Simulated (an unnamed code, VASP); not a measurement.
**FeO (Wuestite): VASP beside the unnamed code**

One calculation is typed for both programs; each brings its own data sets and cutoff. How far apart do they land?

Main program and level: unnamed code; plane waves, with VASP 6.6.1 beside it; zone-centre phonons at PBEsol, DFT+U.

The database entry behind the starting cell differs from later determinations by our own check (inexact against later determinations), so it need not match the best structure at ambient conditions.

## 1. Set-up

Symmetry: Fm-3m, No. 225, cubic system. The conventional cell has a = 4.240 Å, b = 4.240 Å, c = 4.240 Å, α = 90.00°, β = 90.00°, γ = 90.00°. Nearest to Fe lie 6 O at 2.12 Å. O has 6 Fe at 2.12 Å nearest. Farther neighbours and most contacts between anions are not listed.

## 2. VASP: zone-centre phonons, PBEsol, DFT+U

Second derivatives magnify differences that forces hide, and they need a tight electronic threshold.

Lines of VASP's logs that name or quote its potential files are left out.

INCAR reads:

```
SYSTEM = FeO
PREC = Accurate
ENCUT = 520
EDIFF = 1E-08
NELM = 100
ISMEAR = 1
SIGMA = 0.15
LREAL = .FALSE.
ALGO = Normal
GGA = PS
NBANDS = 14
ISPIN = 2
MAGMOM = 3 0
LDAU = .TRUE.
LDAUTYPE = 2
LDAUL = 2 -1
LDAUU = 5.3 0
LDAUJ = 0 0
LDAUPRINT = 1
LASPH = .TRUE.
LMAXMIX = 4
LORBIT = 11
LWAVE = .FALSE.
LCHARG = .FALSE.
KPAR = 2
IBRION = 6
NFREE = 2
POTIM = 0.015
NSW = 1
ISIF = 2
```

POSCAR reads:

```
FeO
1.0
    0.0000000000      2.1201484887      2.1201484887
    2.1201484887      0.0000000000      2.1201484887
    2.1201484887      2.1201484887      0.0000000000
Fe O
1 1
Direct
    0.0000000000      0.0000000000      0.0000000000
    0.5000000000      0.5000000000      0.5000000000
```

KPOINTS reads:

```
Automatic mesh
0
Gamma
18 18 18
0 0 0
```

PAW data sets: Fe and O (PBE family, release 64).

The run is started by

```bash
$ mpirun -np 2 vasp_std
```

Numbers of over 12 decimals in the logs are rounded to 6 here.

The log of the run:

```text
[banner, memory and clock lines left out]
running    2 mpi-ranks, on    1 nodes
 distrk:  each k-point on    1 cores,    2 groups
 distr:  one band on    1 cores,    1 groups

 POSCAR found type information on POSCAR FeO
 POSCAR found :  2 types and       2 ions
|                                                                             |
|               ----> ADVICE to this user running VASP <----                  |
|                                                                             |
|     You enforced a specific xc type in the INCAR file but a different       |
|     [... a line on the potential file left out ...]
|     I HOPE YOU KNOW WHAT YOU ARE DOING!                                     |
|                                                                             |

 LDA part: xc-table for (Slater+PW92), standard interpolation
 POSCAR, INCAR and KPOINTS ok, starting setup
 FFT: planning ... GRIDC
 FFT: planning ... GRID_SOFT
 FFT: planning ... GRID
 WAVECAR not read
 entering main loop
       N       E                     dE             d eps       ncg     rms          rms(c)
DAV:   1     0.763091295484E+02    0.76309E+02   -0.70552E+03 11468   0.118E+03
DAV:   2    -0.990227759915E+01   -0.86211E+02   -0.74104E+02 11970   0.239E+02
DAV:   3    -0.147984070280E+02   -0.48961E+01   -0.48354E+01 12240   0.668E+01
DAV:   4    -0.148373370268E+02   -0.38930E-01   -0.38919E-01 12018   0.579E+00
DAV:   5    -0.148376784819E+02   -0.34146E-03   -0.34145E-03 12582   0.562E-01    0.196E+01
DAV:   6    -0.132513181485E+02    0.15864E+01   -0.14629E+01 13774   0.752E+01    0.251E+01
DAV:   7    -0.133394931667E+02   -0.88175E-01   -0.12464E+00 12080   0.255E+01    0.126E+01
DAV:   8    -0.133247608772E+02    0.14732E-01   -0.17304E-01 13892   0.475E+00    0.696E+00
DAV:   9    -0.133089233850E+02    0.15837E-01   -0.16136E-02 12298   0.160E+00    0.875E-01
DAV:  10    -0.133089827019E+02   -0.59317E-04   -0.50868E-03 14318   0.915E-01    0.123E-01
DAV:  11    -0.133090946571E+02   -0.11196E-03   -0.37860E-04 12662   0.249E-01    0.563E-02
DAV:  12    -0.133091255983E+02   -0.30941E-04   -0.10774E-05 12516   0.559E-02    0.307E-02
DAV:  13    -0.133091420080E+02   -0.16410E-04   -0.11406E-05 12774   0.403E-02    0.459E-03
DAV:  14    -0.133091423426E+02   -0.33460E-06   -0.85413E-07 12042   0.106E-02    0.393E-03
DAV:  15    -0.133091424385E+02   -0.95929E-07   -0.11743E-07 13120   0.434E-03    0.999E-04
DAV:  16    -0.133091424367E+02    0.18501E-08   -0.11326E-08  9144   0.120E-03
   1 F= -.13309142E+02 E0= -.13309246E+02  d E =0.309889E-03  mag=     4.0033
[...]
2 F= -.13308332E+02 E0= -.13308435E+02  d E =0.308577E-03  mag=     4.0033
[...]
3 F= -.13308332E+02 E0= -.13308435E+02  d E =0.308576E-03  mag=     4.0033
[...]
4 F= -.13308326E+02 E0= -.13308429E+02  d E =0.308577E-03  mag=     4.0033
 Finite differences progress:
  Degree of freedom:   2/  2
  Displacement:        1/  2
  Total:               3/  4
 bond charge predicted
       N       E                     dE             d eps       ncg     rms          rms(c)
DAV:   1    -0.133045203774E+02    0.38053E-02   -0.34415E+00 26892   0.139E+01    0.286E-01
DAV:   2    -0.133086110805E+02   -0.40907E-02   -0.46947E-02 27932   0.208E+00    0.177E-01
DAV:   3    -0.133083591655E+02    0.25191E-03   -0.58541E-04 31150   0.269E-01    0.137E-01
DAV:   4    -0.133083231425E+02    0.36023E-04   -0.17735E-04 29130   0.126E-01    0.298E-02
DAV:   5    -0.133083267354E+02   -0.35929E-05   -0.32167E-05 29670   0.506E-02    0.151E-02
DAV:   6    -0.133083263028E+02    0.43265E-06   -0.11348E-06 35096   0.199E-02    0.101E-02
DAV:   7    -0.133083271096E+02   -0.80677E-06   -0.43328E-06 31932   0.198E-02    0.487E-03
DAV:   8    -0.133083276886E+02   -0.57908E-06   -0.67770E-07 32382   0.698E-03    0.505E-03
DAV:   9    -0.133083256652E+02    0.20234E-05   -0.10478E-05 31562   0.253E-02    0.253E-03
DAV:  10    -0.133083256198E+02    0.45451E-07   -0.12445E-06 37474   0.875E-03    0.134E-03
DAV:  11    -0.133083256500E+02   -0.30239E-07   -0.26888E-08 25662   0.159E-03    0.753E-04
DAV:  12    -0.133083256577E+02   -0.77023E-08   -0.12938E-08 15984   0.113E-03
   5 F= -.13308326E+02 E0= -.13308429E+02  d E =0.308577E-03  mag=     4.0033
 Finite differences progress:
  Degree of freedom:   2/  2
  Displacement:        2/  2
  Total:               4/  4
```

From OUTCAR (step 2):

```text
ion  position               nearest neighbor table
   1  0.000  0.000  0.000-   2 2.12   2 2.12   2 2.12   2 2.12   2 2.12   2 2.12
   2  0.500  0.500  0.500-   1 2.12   1 2.12   1 2.12   1 2.12   1 2.12   1 2.12

  LATTYP: Found a face centered cubic cell.
 ALAT       =     4.2402969774

 Subroutine GETGRP returns: Found 48 space group operations
 (whereof 48 operations were pure point group operations)

The static configuration has the point symmetry O_h .

 Found    195 irreducible k-points:

   k-points           NKPTS =    195   k-points in BZ     NKDIM =    195   number of bands    NBANDS=     14

   dimension x,y,z NGX =    24 NGY =   24 NGZ =   24
   dimension x,y,z NGXF=    48 NGYF=   48 NGZF=   48

   ENCUT  =  520.0 eV  38.22 Ry    6.18 a.u.   5.57  5.57  5.57*2*pi/ulx,y,z

   NELECT =      14.0000    total number of electrons

 k-points in reciprocal lattice and weights: Automatic mesh
   0.00000000  0.00000000  0.00000000       0.000
   0.05555556  0.00000000  0.00000000       0.001
   0.11111111  0.00000000  0.00000000       0.001
   0.16666667  0.00000000  0.00000000       0.001
   0.22222222  0.00000000  0.00000000       0.001
   0.27777778  0.00000000  0.00000000       0.001
   0.33333333  0.00000000  0.00000000       0.001
   0.38888889  0.00000000  0.00000000       0.001
   0.44444444  0.00000000  0.00000000       0.001
[...]
1 -43.7802       2 -69.6458

 E-fermi :   7.3031

 spin component 1
 k-point     1 :       0.0000    0.0000    0.0000
  band No.  band energies     occupation
    ...
      6      -0.0187      1.00000
      7       2.9031      1.00000
      8       2.9031      1.00000
      9       2.9053      1.00000
     10       6.9967      1.00696
     11      21.9048      0.00000
     12      21.9088      0.00000
     13      21.9088      0.00000
     14      22.1390      0.00000

 k-point     2 :       0.0556    0.0000    0.0000
  band No.  band energies     occupation
    ...
      6      -0.0053      1.00000
      7       2.7244      1.00000
      8       3.0066      1.00000
      9       3.0087      1.00000
     10       7.2413      0.81767
     11      20.6754      0.00000
     12      21.9127      0.00000
     13      21.9131      0.00000
     14      23.3572      0.00000

 k-point     3 :       0.1111    0.0000    0.0000
  band No.  band energies     occupation
    ...
      5       0.0533      1.00000
      6       0.0535      1.00000
      7       2.3409      1.00000
      8       3.2758      1.00000
      9       3.2776      1.00000
     10       7.8441     -0.00000
     11      19.4071      0.00000
     12      21.8814      0.00000
     13      21.8817      0.00000
     14      24.4652      0.00000

 k-point     4 :       0.1667    0.0000    0.0000
  band No.  band energies     occupation
    ...
      5       0.1521      1.00000
      6       0.1521      1.00000
      7       2.0010      1.00000
      8       3.6319      1.00000
      9       3.6334      1.00000
     10       8.5954     -0.00000
     11      18.2482      0.00000
     12      21.6925      0.00000
     13      21.6926      0.00000
     14      25.0645      0.00000

 k-point     5 :       0.2222    0.0000    0.0000
  band No.  band energies     occupation
    ...
      5       0.2767      1.00000
      6       0.2768      1.00000
      7       1.8257      1.00000
      8       4.0105      1.00000
      9       4.0117      1.00000
     10       9.3477     -0.00000
     11      17.2368      0.00000
     12      21.2699      0.00000
     13      21.2703      0.00000
     14      25.1694      0.00000

 k-point     6 :       0.2778    0.0000    0.0000
  band No.  band energies     occupation
    ...
      5       0.4121      1.00000
      6       0.4123      1.00000
      7       1.7978      1.00000
      8       4.3686      1.00000
      9       4.3696      1.00000
     10       9.9935     -0.00000
     11      16.4264      0.00000
     12      20.7118      0.00000
     13      20.7125      0.00000
     14      25.2360      0.00000

  Total        0.0104030      0.0003872      0.0003872     -0.0000000      0.0000000      0.0000000
  in kB        0.8744617      0.0325504      0.0325504     -0.0000000      0.0000000      0.0000000
  external PRESSURE =       0.3131875 kB  Pullay stress =       0.0000000 kB

  energy-cutoff  :      520.00
  volume of cell :       19.06
      direct lattice vectors                 reciprocal lattice vectors
     0.000000000  2.120148489  2.120148489    -0.235832538  0.235832538  0.235832538
     2.120148489  0.000000000  2.120148489     0.235832538 -0.235832538  0.235832538
     2.120148489  2.120148489  0.000000000     0.235832538  0.235832538 -0.235832538

 POSITION                                       TOTAL-FORCE (eV/Angst)
 -----------------------------------------------------------------------------------
      0.00000      0.00000      0.00000        -0.096787      0.000000      0.000000
      2.10515      2.12015      2.12015         0.096787      0.000000      0.000000
 -----------------------------------------------------------------------------------
    total drift:                                0.000307     -0.000000      0.000000

  FREE ENERGIE OF THE ION-ELECTRON SYSTEM (eV)
  ---------------------------------------------------
  free  energy   TOTEN  =       -13.3083256577 eV

  energy  without entropy=      -13.3086342352  energy(sigma->0) =      -13.30842852

 Eigenvectors and eigenvalues of the dynamical matrix
 ----------------------------------------------------

   1 f  =   11.255863 THz    70.722673 2PiTHz  375.455178 cm-1    46.550488 meV
             X         Y         Z           dx          dy          dz
      0.000000  0.000000  0.000000     0.000000    0.471366    0.000000
      2.120148  2.120148  2.120148     0.000000   -0.881938    0.000000

   2 f  =   11.255863 THz    70.722673 2PiTHz  375.455178 cm-1    46.550488 meV
             X         Y         Z           dx          dy          dz
      0.000000  0.000000  0.000000    -0.471366    0.000000    0.000000
      2.120148  2.120148  2.120148     0.881938    0.000000    0.000000

   3 f  =   11.255863 THz    70.722673 2PiTHz  375.455178 cm-1    46.550488 meV
             X         Y         Z           dx          dy          dz
      0.000000  0.000000  0.000000     0.000000    0.000000   -0.471366
      2.120148  2.120148  2.120148     0.000000    0.000000    0.881938

   4 f/i=    0.006898 THz     0.043341 2PiTHz    0.230088 cm-1     0.028527 meV
             X         Y         Z           dx          dy          dz
      0.000000  0.000000  0.000000     0.881938    0.000000    0.000000
      2.120148  2.120148  2.120148     0.471366    0.000000    0.000000

   5 f/i=    0.006898 THz     0.043341 2PiTHz    0.230088 cm-1     0.028527 meV
             X         Y         Z           dx          dy          dz
      0.000000  0.000000  0.000000     0.000000   -0.881938    0.000000
      2.120148  2.120148  2.120148     0.000000   -0.471366    0.000000

   6 f/i=    0.006898 THz     0.043341 2PiTHz    0.230088 cm-1     0.028527 meV
             X         Y         Z           dx          dy          dz
      0.000000  0.000000  0.000000     0.000000    0.000000    0.881938
      2.120148  2.120148  2.120148     0.000000    0.000000    0.471366

 ELASTIC MODULI CONTR FROM IONIC RELAXATION (kBar)
 Direction    XX          YY          ZZ          XY          YZ          ZX
 --------------------------------------------------------------------------------
 XX           0.0000      0.0000      0.0000      0.0000      0.0000      0.0000
 YY           0.0000      0.0000      0.0000      0.0000      0.0000      0.0000
 ZZ           0.0000      0.0000      0.0000      0.0000      0.0000      0.0000
 XY           0.0000      0.0000      0.0000      0.0000      0.0000      0.0000
 YZ           0.0000      0.0000      0.0000      0.0000      0.0000      0.0000
 ZX           0.0000      0.0000      0.0000      0.0000      0.0000      0.0000
 --------------------------------------------------------------------------------

 total charge
# of ion       s       p       d       tot
------------------------------------------
    1        0.314   0.410   6.124   6.848
    2        1.547   3.469   0.000   5.016
--------------------------------------------------
tot          1.860   3.880   6.124  11.864

 magnetization (x)
# of ion       s       p       d       tot
------------------------------------------
    1        0.025   0.021   3.824   3.870
    2        0.021   0.166   0.000   0.187
--------------------------------------------------
tot          0.046   0.187   3.824   4.057

[... 6 further parts left out ...]
```

CONTCAR:

```
FeO
   1.00000000000000
     0.0000000000000000    2.1201484886999999    2.1201484886999999
     2.1201484886999999    0.0000000000000000    2.1201484886999999
     2.1201484886999999    2.1201484886999999    0.0000000000000000
  Fe              O
     1     1
Direct
     0.0000000000000000    0.0000000000000000    0.0000000000000000
     0.5035374880768840    0.4964625119231160    0.4964625119231160
```

The last energy, forces, stress and levels in OUTCAR belong to the last displaced cell, not to the cell of POSCAR.

(Continued in part 2 of 2.)

[Lines on the potential files, build, host, timing and source positions are cut from VASP's logs without a mark.]

[Logs are printed without paths, hosts, clocks, repeated set-up lines and the standing remarks that a program may print on its own settings, such as how far it seeks lower states.]

[Hosts, paths, dates, database ids (printed as entryN), source tags and the programs' standing remarks are cut or masked in the printed files.]
